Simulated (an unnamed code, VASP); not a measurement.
## ZrO2 in two plane-wave programs

Wanted: the spread between two codes on one cell, functional and k mesh.

Program: the unnamed code. Level of theory: plane waves, with VASP 6.6.1 beside it; single point at PBEsol and single point at LDA. Results are calculated unless marked as measured.

## (1) The starting structure

It takes space group Fm-3m (No. 225, cubic). Conventional cell: a = 5.143 Å, b = 5.143 Å, c = 5.143 Å, α = 90.00°, β = 90.00°, γ = 90.00°. Nearest to Zr lie 8 O at 2.23 Å. O has 4 Zr at 2.23 Å nearest. Farther neighbours and most contacts between anions are not listed.

As a file:

```
Zr O
1.0
     0.00000    2.57167    2.57167
     2.57167    0.00000    2.57167
     2.57167    2.57167    0.00000
Zr O
1 2
Direct
  0.00000 0.00000 0.00000
  0.25000 0.25000 0.25000
  0.75000 0.75000 0.75000
```

## (2) VASP: single point, PBEsol

A single point gives forces, pressure and levels at one fixed geometry, so differences don't come from the geometry; what else differs is listed under the comparison.

Lines of VASP's logs that name or quote its potential files are left out.

Input file INCAR:

```
SYSTEM = ZrO2
PREC = Accurate
ENCUT = 520
EDIFF = 1E-05
NELM = 100
ISMEAR = 0
SIGMA = 0.05
LREAL = .FALSE.
ALGO = Normal
GGA = PS
NBANDS = 18
LASPH = .TRUE.
LORBIT = 11
LWAVE = .FALSE.
LCHARG = .FALSE.
KPAR = 4
```

Input file POSCAR:

```
ZrO2
1.0
    0.0000000000      2.5716750000      2.5716750000
    2.5716750000      0.0000000000      2.5716750000
    2.5716750000      2.5716750000      0.0000000000
Zr O
1 2
Direct
    0.0000000000      0.0000000000      0.0000000000
    0.2500000000      0.2500000000      0.2500000000
    0.7500000000      0.7500000000      0.7500000000
```

Input file KPOINTS:

```
Automatic mesh
0
Gamma
8 8 8
0 0 0
```

Potentials, in the order of the species: Zr_sv and O (PBE family, release 64).

Started as:

```
mpirun -np 4 vasp_std
```

Numbers of over 12 decimals in the logs are rounded to 6 here.

Log:

```text
[banner, memory and clock lines left out]
running    4 mpi-ranks, on    1 nodes
 distrk:  each k-point on    1 cores,    4 groups
 distr:  one band on    1 cores,    1 groups

 POSCAR found type information on POSCAR ZrO
 POSCAR found :  2 types and       3 ions
|                                                                             |
|               ----> ADVICE to this user running VASP <----                  |
|                                                                             |
|     You enforced a specific xc type in the INCAR file but a different       |
|     [... a line on the potential file left out ...]
|     I HOPE YOU KNOW WHAT YOU ARE DOING!                                     |
|                                                                             |

 LDA part: xc-table for (Slater+PW92), standard interpolation
 POSCAR, INCAR and KPOINTS ok, starting setup
 FFT: planning ... GRIDC
 FFT: planning ... GRID_SOFT
 FFT: planning ... GRID
 WAVECAR not read
 entering main loop
       N       E                     dE             d eps       ncg     rms          rms(c)
DAV:   1     0.184218008296E+03    0.18422E+03   -0.14250E+04  1044   0.135E+03
DAV:   2    -0.270935570986E+02   -0.21131E+03   -0.20577E+03  1378   0.359E+02
DAV:   3    -0.356152248741E+02   -0.85217E+01   -0.84876E+01  1452   0.688E+01
DAV:   4    -0.358081192168E+02   -0.19289E+00   -0.19270E+00  1382   0.881E+00
DAV:   5    -0.358125474148E+02   -0.44282E-02   -0.44278E-02  1330   0.115E+00    0.230E+01
DAV:   6    -0.300324021692E+02    0.57801E+01   -0.23954E+01  1090   0.393E+01    0.846E+00
DAV:   7    -0.299323300385E+02    0.10007E+00   -0.13223E+00  1398   0.831E+00    0.639E+00
DAV:   8    -0.298783427696E+02    0.53987E-01   -0.23235E-01  1082   0.459E+00    0.739E-01
DAV:   9    -0.298762268093E+02    0.21160E-02   -0.20089E-02  1340   0.110E+00    0.446E-01
DAV:  10    -0.298769996489E+02   -0.77284E-03   -0.39584E-03  1108   0.647E-01    0.177E-01
DAV:  11    -0.298770317448E+02   -0.32096E-04   -0.12606E-03  1068   0.330E-01    0.161E-01
DAV:  12    -0.298769429271E+02    0.88818E-04   -0.32089E-04  1124   0.160E-01    0.689E-03
DAV:  13    -0.298769432945E+02   -0.36740E-06   -0.40654E-06   690   0.197E-02
   1 F= -.29876943E+02 E0= -.29876943E+02  d E =-.356442E-21
```

Hardware: 4 MPI ranks of Intel Xeon 6975P-C (Granite Rapids), shared host.

From OUTCAR (step 2):

```text
ion  position               nearest neighbor table
   1  0.000  0.000  0.000-   3 2.23   3 2.23   3 2.23   2 2.23   3 2.23   2 2.23   2 2.23   2 2.23

  LATTYP: Found a face centered cubic cell.
 ALAT       =     5.1433500000

 Subroutine GETGRP returns: Found 48 space group operations
 (whereof 48 operations were pure point group operations)

The static configuration has the point symmetry O_h .

 Found     29 irreducible k-points:

   k-points           NKPTS =     29   k-points in BZ     NKDIM =     29   number of bands    NBANDS=     18

   dimension x,y,z NGX =    28 NGY =   28 NGZ =   28
   dimension x,y,z NGXF=    56 NGYF=   56 NGZF=   56

   ENCUT  =  520.0 eV  38.22 Ry    6.18 a.u.   6.76  6.76  6.76*2*pi/ulx,y,z

   NELECT =      24.0000    total number of electrons

 k-points in reciprocal lattice and weights: Automatic mesh
   0.00000000  0.00000000  0.00000000       0.002
   0.12500000  0.00000000  0.00000000       0.016
   0.25000000  0.00000000  0.00000000       0.016
   0.37500000  0.00000000  0.00000000       0.016
   0.50000000  0.00000000  0.00000000       0.008
   0.12500000  0.12500000  0.00000000       0.012
   0.25000000  0.12500000  0.00000000       0.047
   0.37500000  0.12500000  0.00000000       0.047
   0.50000000  0.12500000  0.00000000       0.047
[...]
-0.37500000  0.50000000  0.12500000       0.023
  -0.25000000  0.50000000  0.25000000       0.012

 average (electrostatic) potential at core
       1 -76.1707       2 -66.8732       3 -66.8732

 E-fermi :   7.0572

 k-point     1 :       0.0000    0.0000    0.0000
  band No.  band energies     occupation
    ...
      8       1.6325      2.00000
      9       1.6325      2.00000
     10       6.2094      2.00000
     11       6.2094      2.00000
     12       6.2094      2.00000
     13       9.9375      0.00000
     14       9.9375      0.00000
     15      12.8807      0.00000
     16      15.7682      0.00000
     17      15.7682      0.00000
    ...

 k-point     2 :       0.1250    0.0000    0.0000
  band No.  band energies     occupation
    ...
      8       1.7783      2.00000
      9       2.0330      2.00000
     10       5.8345      2.00000
     11       5.9337      2.00000
     12       5.9337      2.00000
     13      10.2151      0.00000
     14      10.2151      0.00000
     15      13.3638      0.00000
     16      15.2611      0.00000
     17      15.5502      0.00000
    ...

 k-point     3 :       0.2500    0.0000    0.0000
  band No.  band energies     occupation
    ...
      8       2.1364      2.00000
      9       2.9786      2.00000
     10       5.0961      2.00000
     11       5.4491      2.00000
     12       5.4491      2.00000
     13      10.6117      0.00000
     14      10.6117      0.00000
     15      13.2487      0.00000
     16      15.1413      0.00000
     17      15.1413      0.00000
    ...

  Total       -2.2015500     -2.2015500     -2.2015500      0.0000000      0.0000000     -0.0000000
  in kB     -103.6957325   -103.6957325   -103.6957325      0.0000000      0.0000000     -0.0000000
  external PRESSURE =    -103.6957325 kB  Pullay stress =       0.0000000 kB

  energy-cutoff  :      520.00
  volume of cell :       34.02
      direct lattice vectors                 reciprocal lattice vectors
     0.000000000  2.571675000  2.571675000    -0.194425812  0.194425812  0.194425812
     2.571675000  0.000000000  2.571675000     0.194425812 -0.194425812  0.194425812
     2.571675000  2.571675000  0.000000000     0.194425812  0.194425812 -0.194425812

 POSITION                                       TOTAL-FORCE (eV/Angst)
 -----------------------------------------------------------------------------------
      0.00000      0.00000      0.00000         0.000000      0.000000     -0.000000
      1.28584      1.28584      1.28584        -0.000000     -0.000000      0.000000
      3.85751      3.85751      3.85751         0.000000      0.000000     -0.000000
 -----------------------------------------------------------------------------------
    total drift:                                0.000000      0.000000      0.000000

  FREE ENERGIE OF THE ION-ELECTRON SYSTEM (eV)
  ---------------------------------------------------
  free  energy   TOTEN  =       -29.8769432945 eV

  energy  without entropy=      -29.8769432945  energy(sigma->0) =      -29.87694329

 total charge
# of ion       s       p       d       tot
------------------------------------------
    1        2.166   6.040   1.281   9.486
    2        1.557   3.498   0.000   5.056
    3        1.557   3.498   0.000   5.056
--------------------------------------------------
tot          5.280  13.037   1.281  19.598

[... 3 further parts left out ...]
```

The run ends at a pressure of -10.37 GPa.

## (3) the unnamed code: single point, PBEsol

The unnamed code runs on its default PAW (the set named soft_2) files.

The same cell, functional, mesh and smearing now go to the unnamed code, which takes its cutoff from its data sets.

Input file input.yaml:

```yaml
crystal:
  lattice:
    - [0.0, 2.571675, 2.571675]
    - [2.571675, 0.0, 2.571675]
    - [2.571675, 2.571675, 0.0]
  atoms:
    - { symbol: Zr, position: [0.0, 0.0, 0.0] }
    - { symbol: O, position: [0.25, 0.25, 0.25] }
    - { symbol: O, position: [0.75, 0.75, 0.75] }
hamiltonian:
  xc: pbesol
  pseudopotentials: { kind: paw }
kpoints:
  mp_grid: { grid: [8, 8, 8] }
scf:
  occupations: { method: gaussian, width: 0.05 }
  n_extra_bands: 4
output:
  forces: true
  stress: true
  eigenvalues: true
```

Started as:

```
dft run input.yaml --threads 2 --pin off --max-ram 4608MiB --backend cpu --events-out ev --progress --plain --runs-dir out
```

Log:

```text
scf.n_extra_bands = 4 over 12 filled bands (N_el = 24.0): the run solves 16 bands
Engine: dft, aarch64-unknown-linux-gnu
Pseudopotentials: kind: paw
Pseudopotential: Zr, paw, valence charge 12, recommended cutoff 420 eV (normal), Zr.paw
Pseudopotential: O, paw, valence charge 6, recommended cutoff 420 eV (normal), O.paw
Functional definition: PBEsol
  exchange = pbesol_x
  correlation = pbesol_c
Crystal: 3 atoms, lattice volume = 34.016 Å³
Basis set: ecut = 420 eV, 645 PW (Γ), exchange–correlation on 50×50×50 points (8 copies of the dense FFT grid, shifted against one another)
Bands: 16, of which v1, the nominal top of the filled ones, is band 12 counted from 1 (11 counted from 0)
Symmetry: 48 space group operations
Space group: Fm-3m (ITA 225), of the structure as read, at distance tolerance 3.2e-5 Å
k-points: 29 of 512
Non-local potential: Zr, projectors of the file, l = 0: 3, l = 1: 2, l = 2: 2, l = 3: 2
Non-local potential: O, projectors of the file, l = 0: 2, l = 1: 2, l = 2: 1
PAW form: soft (Blöchl's): semilocal exchange-correlation on the pseudo side does not see the compensation charge
PAW frozen core: Zr, regenerated for the run's functional, and the local potential with it (the file was generated under x = pbe(κ = 0.804, μ = 0.219515), c = pbe(β = 0.066725))
PAW frozen core: O, regenerated for the run's functional, and the local potential with it (the file was generated under x = pbe(κ = 0.804, μ = 0.219515), c = pbe(β = 0.066725))
PAW one-centre angular grid: Zr, 590 points (default); XC on 64 Gauss nodes
PAW one-centre angular grid: O, 110 points (default); XC on 64 Gauss nodes
Initial density: superposition of atomic densities (neutral atoms: chi_scale 0, normalization atom), corrected by the library's trained network
Initial wavefunctions: pseudopotential atomic-orbital guess
Functional: x = pbesol(κ = 0.804, μ = 0.123457), c = pbesol(β = 0.046)
SCF iter   1: F=—  HF=-5255.592710 eV  |F-HF|=—  |Δ(HF+E_count)|=         —  Δρ=1.64e-2  dr2=7.47e-2  ethr=1.77e-3  ⟨swp⟩=5.4  Hψ=2118  notcnv=0
preconditioner: auto → none  [insulator: Δε(μ)=3.001 eV  Ē_g=16.891 eV  σ=0.050 eV  W_gap=1.00  n_scr=14 (ndim 8)  ℏωp=29.9 eV  f_vac=0.027  D(μ)=0.00/eV (n_scr^D=0)  ε∞_Penn≈4.1]
SCF iter   2: F=—  HF=-5255.585178 eV  |F-HF|=—  |Δ(HF+E_count)|=   7.53e-3  Δρ=1.19e-2  dr2=4.30e-2  ethr=3.11e-4  ⟨swp⟩=2.0  Hψ=1026  notcnv=0
SCF iter   3: F=—  HF=-5255.574261 eV  |F-HF|=—  |Δ(HF+E_count)|=   1.09e-2  Δρ=1.37e-3  dr2=4.58e-4  ethr=1.79e-4  ⟨swp⟩=2.0  Hψ=753  notcnv=0
SCF iter   4: F=—  HF=-5255.574195 eV  |F-HF|=—  |Δ(HF+E_count)|=   6.58e-5  Δρ=3.67e-4  dr2=1.84e-5  ethr=1.91e-6  ⟨swp⟩=2.0  Hψ=753  notcnv=0
SCF iter   5: F=—  HF=-5255.574230 eV  |F-HF|=—  |Δ(HF+E_count)|=   3.51e-5  Δρ=5.57e-5  dr2=7.58e-7  ethr=7.65e-8  ⟨swp⟩=2.4  Hψ=701  notcnv=0
SCF iter   6: F=-5255.574230 eV  HF=-5255.574230 eV  |F-HF|=6.95e-10  |Δ(HF+E_count)|=   9.78e-8  Δρ=7.22e-6  dr2=8.35e-9  ethr=4.17e-10  ⟨swp⟩=5.7  Hψ=2156  notcnv=0
SCF 1 converged in 6 iterations: F = -5255.574230 eV  dr2 = 8.35e-9
  greatest PAW one-centre occupation: 0.996 electrons in one spin orbital (limit 2), on the Zr atom at site 0 (counted from 0), in its partial waves of l = 0
SCF converged after 6 iterations
Free energy (F): -5255.574230 eV
Harris-Foulkes:  -5255.574230 eV  (|F-HF|=6.95e-10)
Internal energy: -5255.574230 eV  (E = F + TS)
E sigma→0 (E₀):  -5255.574230 eV
Fermi energy:    13.114101 eV
--- Per-component energies (eV) ---
  E_band       = -75.315102
  E_kinetic    = 682.928526
  E_local      = -1162.109991  (includes V_loc(G=0)·N_el)
  E_nonlocal   = 173.277360
  E_hartree    = 380.376084
  E_xc         = -307.798965
  E_vxc        = -379.479567  (∫ρ·V_xc dr)
  E_paw        = -3203.059726  (= ΣΔE_a)
  E_vpaw       = -150.687348  (= ΣTr[D̂ρ^β])
  E_aug_tail   = 0.004975  (compensation charges beyond the density's cutoff)
  E_ewald      = -1819.428788
  E_core_change = 0.236296  (= ΣΔE_core)
  E_smearing   = -0.000000  (= −TS)
  E_closure    = -0.000000  (closes the sum)
  Σ components = -5255.574230   (vs F -5255.574230, Δ=0.00e0)
--- Forces (eV/Å), atoms counted from 1 ---
  atom   1  Zr    -0.00000000     0.00000000     0.00000000
  atom   2  O     -0.00000000     0.00000000    -0.00000000
  atom   3  O     -0.00000000    -0.00000000    -0.00000000
  max |Σ_I F_I| component: 6.94e-18 eV/Å
--- Stress (GPa, compression-positive) ---
      -10.763506       0.000000      -0.000000
        0.000000     -10.763506      -0.000000
       -0.000000      -0.000000     -10.763506
  P = ⅓ Tr σ = -10.7635 GPa (-107.635 kbar)
--- Band table (eV; the first three rows and the last of 29) ---
  k-point 0: bands = [... 8 lower, 6.4078, 10.9812, 10.9812, 10.9812, 14.7158, 14.7158, 17.6512, 20.5346]
  k-point 1: bands = [... 8 lower, 6.8071, 10.6066, 10.7066, 10.7066, 14.9918, 14.9918, 18.1353, 20.0278]
  k-point 2: bands = [... 8 lower, 7.7526, 9.8682, 10.2232, 10.2232, 15.3861, 15.3861, 18.0222, 19.9090]
  k-point 28: bands = [... 8 lower, 9.1606, 9.1606, 10.1604, 11.3162, 15.7559, 15.8889, 17.5243, 17.5243]
```

The job ended after 1.2 s (2 threads of Arm Neoverse N1, shared host; peak memory 0.27 GiB; 1.9 s of CPU time).

In the SCF lines HF is the Harris–Foulkes energy and dr2 the Hartree energy of the density residual, in eV; the loop may stop once dr2 is under the threshold and the program's other checks hold. Hψ counts applications of the Hamiltonian.

The run ends at a pressure of -10.76 GPa.

## (4) Side by side

Known differences besides the PAW data sets themselves: the cutoff is 420 eV in the unnamed code and 520 eV in VASP; the unnamed code makes its cores anew for this functional, VASP keeps those of its PBE data sets. Total energies have different zeros and are not compared.

Compared:

```tsv
quantity	unnamed code	VASP	difference
pressure (GPa)	-10.76	-10.37	-0.39
gap on the k mesh (eV)	3.204	3.199	+0.005
```

The unnamed code's pressure holds a Pulay correction of 0.71 GPa; VASP's holds none.

## (5) VASP: single point, LDA

With cell and atoms fixed, the geometry can't cause a difference; cores, projectors, grids and the points listed under the comparison can. The cell compared in this pair holds 31.20 Å³, against 34.02 Å³ for the pair before.

The input asks for a relaxation, which ended at its first step since no free force or stress exceeded the threshold; so it serves as a single point.

Input file INCAR:

```
SYSTEM = ZrO2
PREC = Accurate
ENCUT = 560
EDIFF = 1E-07
NELM = 100
ISMEAR = 0
SIGMA = 0.03
LREAL = .FALSE.
ALGO = Normal
GGA = CA
NBANDS = 18
LASPH = .TRUE.
LORBIT = 11
LWAVE = .FALSE.
LCHARG = .FALSE.
KPAR = 4
IBRION = 2
NSW = 50
ISIF = 4
EDIFFG = -0.003
```

Input file POSCAR:

```
ZrO2
1.0
    0.0000000000      2.4985815601      2.4985815601
    2.4985815601      0.0000000000      2.4985815601
    2.4985815601      2.4985815601      0.0000000000
Zr O
1 2
Direct
    0.0000000000      0.0000000000      0.0000000000
    0.2500000000      0.2500000000      0.2500000000
    0.7500000000      0.7500000000      0.7500000000
```

KPOINTS is that of step 2.

PAW data sets: Zr_sv and O (LDA family, release 64).

Started as:

```
mpirun -np 4 vasp_std
```

Log:

```text
[banner, memory and clock lines left out]
running    4 mpi-ranks, on    1 nodes
[...]
LDA part: xc-table for (Slater(with rela. corr.)+CA(PZ))
 , standard interpolation
 POSCAR, INCAR and KPOINTS ok, starting setup
[...]
entering main loop
       N       E                     dE             d eps       ncg     rms          rms(c)
DAV:   1     0.189031608213E+03    0.18903E+03   -0.15243E+04  1044   0.147E+03
DAV:   2    -0.277097195009E+02   -0.21674E+03   -0.21082E+03  1266   0.369E+02
DAV:   3    -0.371520362305E+02   -0.94423E+01   -0.93988E+01  1402   0.738E+01
DAV:   4    -0.374445026965E+02   -0.29247E+00   -0.29220E+00  1402   0.985E+00
[...]
DAV:  12    -0.313561495138E+02    0.26195E-04   -0.10204E-04  1130   0.913E-02    0.835E-03
DAV:  13    -0.313561495159E+02   -0.21510E-08   -0.26923E-06  1304   0.155E-02    0.473E-03
DAV:  14    -0.313561494418E+02    0.74119E-07   -0.28110E-07  1130   0.408E-03
   1 F= -.31356149E+02 E0= -.31356149E+02  d E =-.313561E+02
[...]
reached required accuracy - stopping structural energy minimisation
```

From OUTCAR (step 5):

```text
  Total        1.1065955      1.1065955      1.1065955      0.0000000      0.0000000     -0.0000000
  in kB       56.8314722     56.8314722     56.8314722      0.0000000      0.0000000     -0.0000000
  external PRESSURE =      56.8314722 kB  Pullay stress =       0.0000000 kB

 POSITION                                       TOTAL-FORCE (eV/Angst)
 -----------------------------------------------------------------------------------
      0.00000      0.00000      0.00000         0.000000      0.000000     -0.000000
      1.24929      1.24929      1.24929        -0.000000      0.000000     -0.000000
      3.74787      3.74787      3.74787         0.000000     -0.000000      0.000000
 -----------------------------------------------------------------------------------
    total drift:                                0.000000      0.000000      0.000000

  FREE ENERGIE OF THE ION-ELECTRON SYSTEM (eV)
  ---------------------------------------------------
  free  energy   TOTEN  =       -31.3561494418 eV

  energy  without entropy=      -31.3561494418  energy(sigma->0) =      -31.35614944

 reached required accuracy - stopping structural energy minimisation

[... 1 part as in an earlier step ...]

[... 2 further parts left out ...]
[key lines of the parts left out:]
E-fermi :   7.7726
```

The run keeps the 48 symmetry operations of its start, so it cannot find a distortion of lower symmetry.

## (6) the unnamed code: single point, LDA

The same cell, functional (in two slightly different forms), mesh and smearing now go to the unnamed code, which takes its cutoff from its data sets.

The cell is a member of a volume series, scaled by 0.98 from a relaxed one, so a pressure remains.

Input file input.yaml:

```yaml
crystal:
  lattice:
    - [0.0, 2.49858156, 2.49858156]
    - [2.49858156, 0.0, 2.49858156]
    - [2.49858156, 2.49858156, 0.0]
  atoms:
    - { symbol: Zr, position: [0.0, 0.0, 0.0] }
    - { symbol: O, position: [0.25, 0.25, 0.25] }
    - { symbol: O, position: [0.75, 0.75, 0.75] }
hamiltonian:
  xc: lda
  pseudopotentials: { kind: paw }
kpoints:
  mp_grid: { grid: [8, 8, 8] }
scf:
  occupations: { method: gaussian, width: 0.03 }
  n_extra_bands: 4
output:
  forces: true
  stress: true
  eigenvalues: true
```

Started as:

```
dft run input.yaml --threads 2 --pin off --max-ram 4608MiB --backend cpu --events-out ev --progress --plain --runs-dir out
```

Log:

```text
[...]
Crystal: 3 atoms, lattice volume = 31.197 Å³
Basis set: ecut = 420 eV, 609 PW (Γ)
Bands: 16, of which v1, the nominal top of the filled ones, is band 12 counted from 1 (11 counted from 0)
Symmetry: 48 space group operations
[...]
k-points: 29 of 512
[...]
--- Band table (eV; the first three rows and the last of 29) ---
  k-point 0: bands = [... 8 lower, 7.0992, 12.1461, 12.1461, 12.1461, 16.1012, 16.1012, 19.4977, 22.7829]
  k-point 1: bands = [... 8 lower, 7.5738, 11.7711, 11.8370, 11.8370, 16.4323, 16.4323, 19.9604, 22.1883]
  k-point 2: bands = [... 8 lower, 8.6661, 11.0232, 11.3161, 11.3161, 16.9020, 16.9020, 19.8175, 22.0412]
  k-point 28: bands = [... 8 lower, 10.2186, 10.2186, 11.2518, 12.4886, 17.2933, 17.4804, 19.5068, 19.5068]
[key lines of the parts left out:]
SCF converged after 6 iterations
Free energy (F): -5193.542441 eV
Fermi energy:    14.404996 eV
P = ⅓ Tr σ = 4.8920 GPa (48.920 kbar)
```

The job ended after 1 s (2 threads; peak memory 0.26 GiB; 1.6 s of CPU time).

The run ends at a pressure of 4.89 GPa.

[end of part 1 of 2]

[Lines on the potential files, build, host, timing and source positions are cut from VASP's logs without a mark.]

[Logs are printed without paths, hosts, clocks, repeated set-up lines and the standing remarks that a program may print on its own settings, such as how far it seeks lower states.]

[Hosts, paths, dates, database ids (printed as entryN), source tags and the programs' standing remarks are cut or masked in the printed files.]
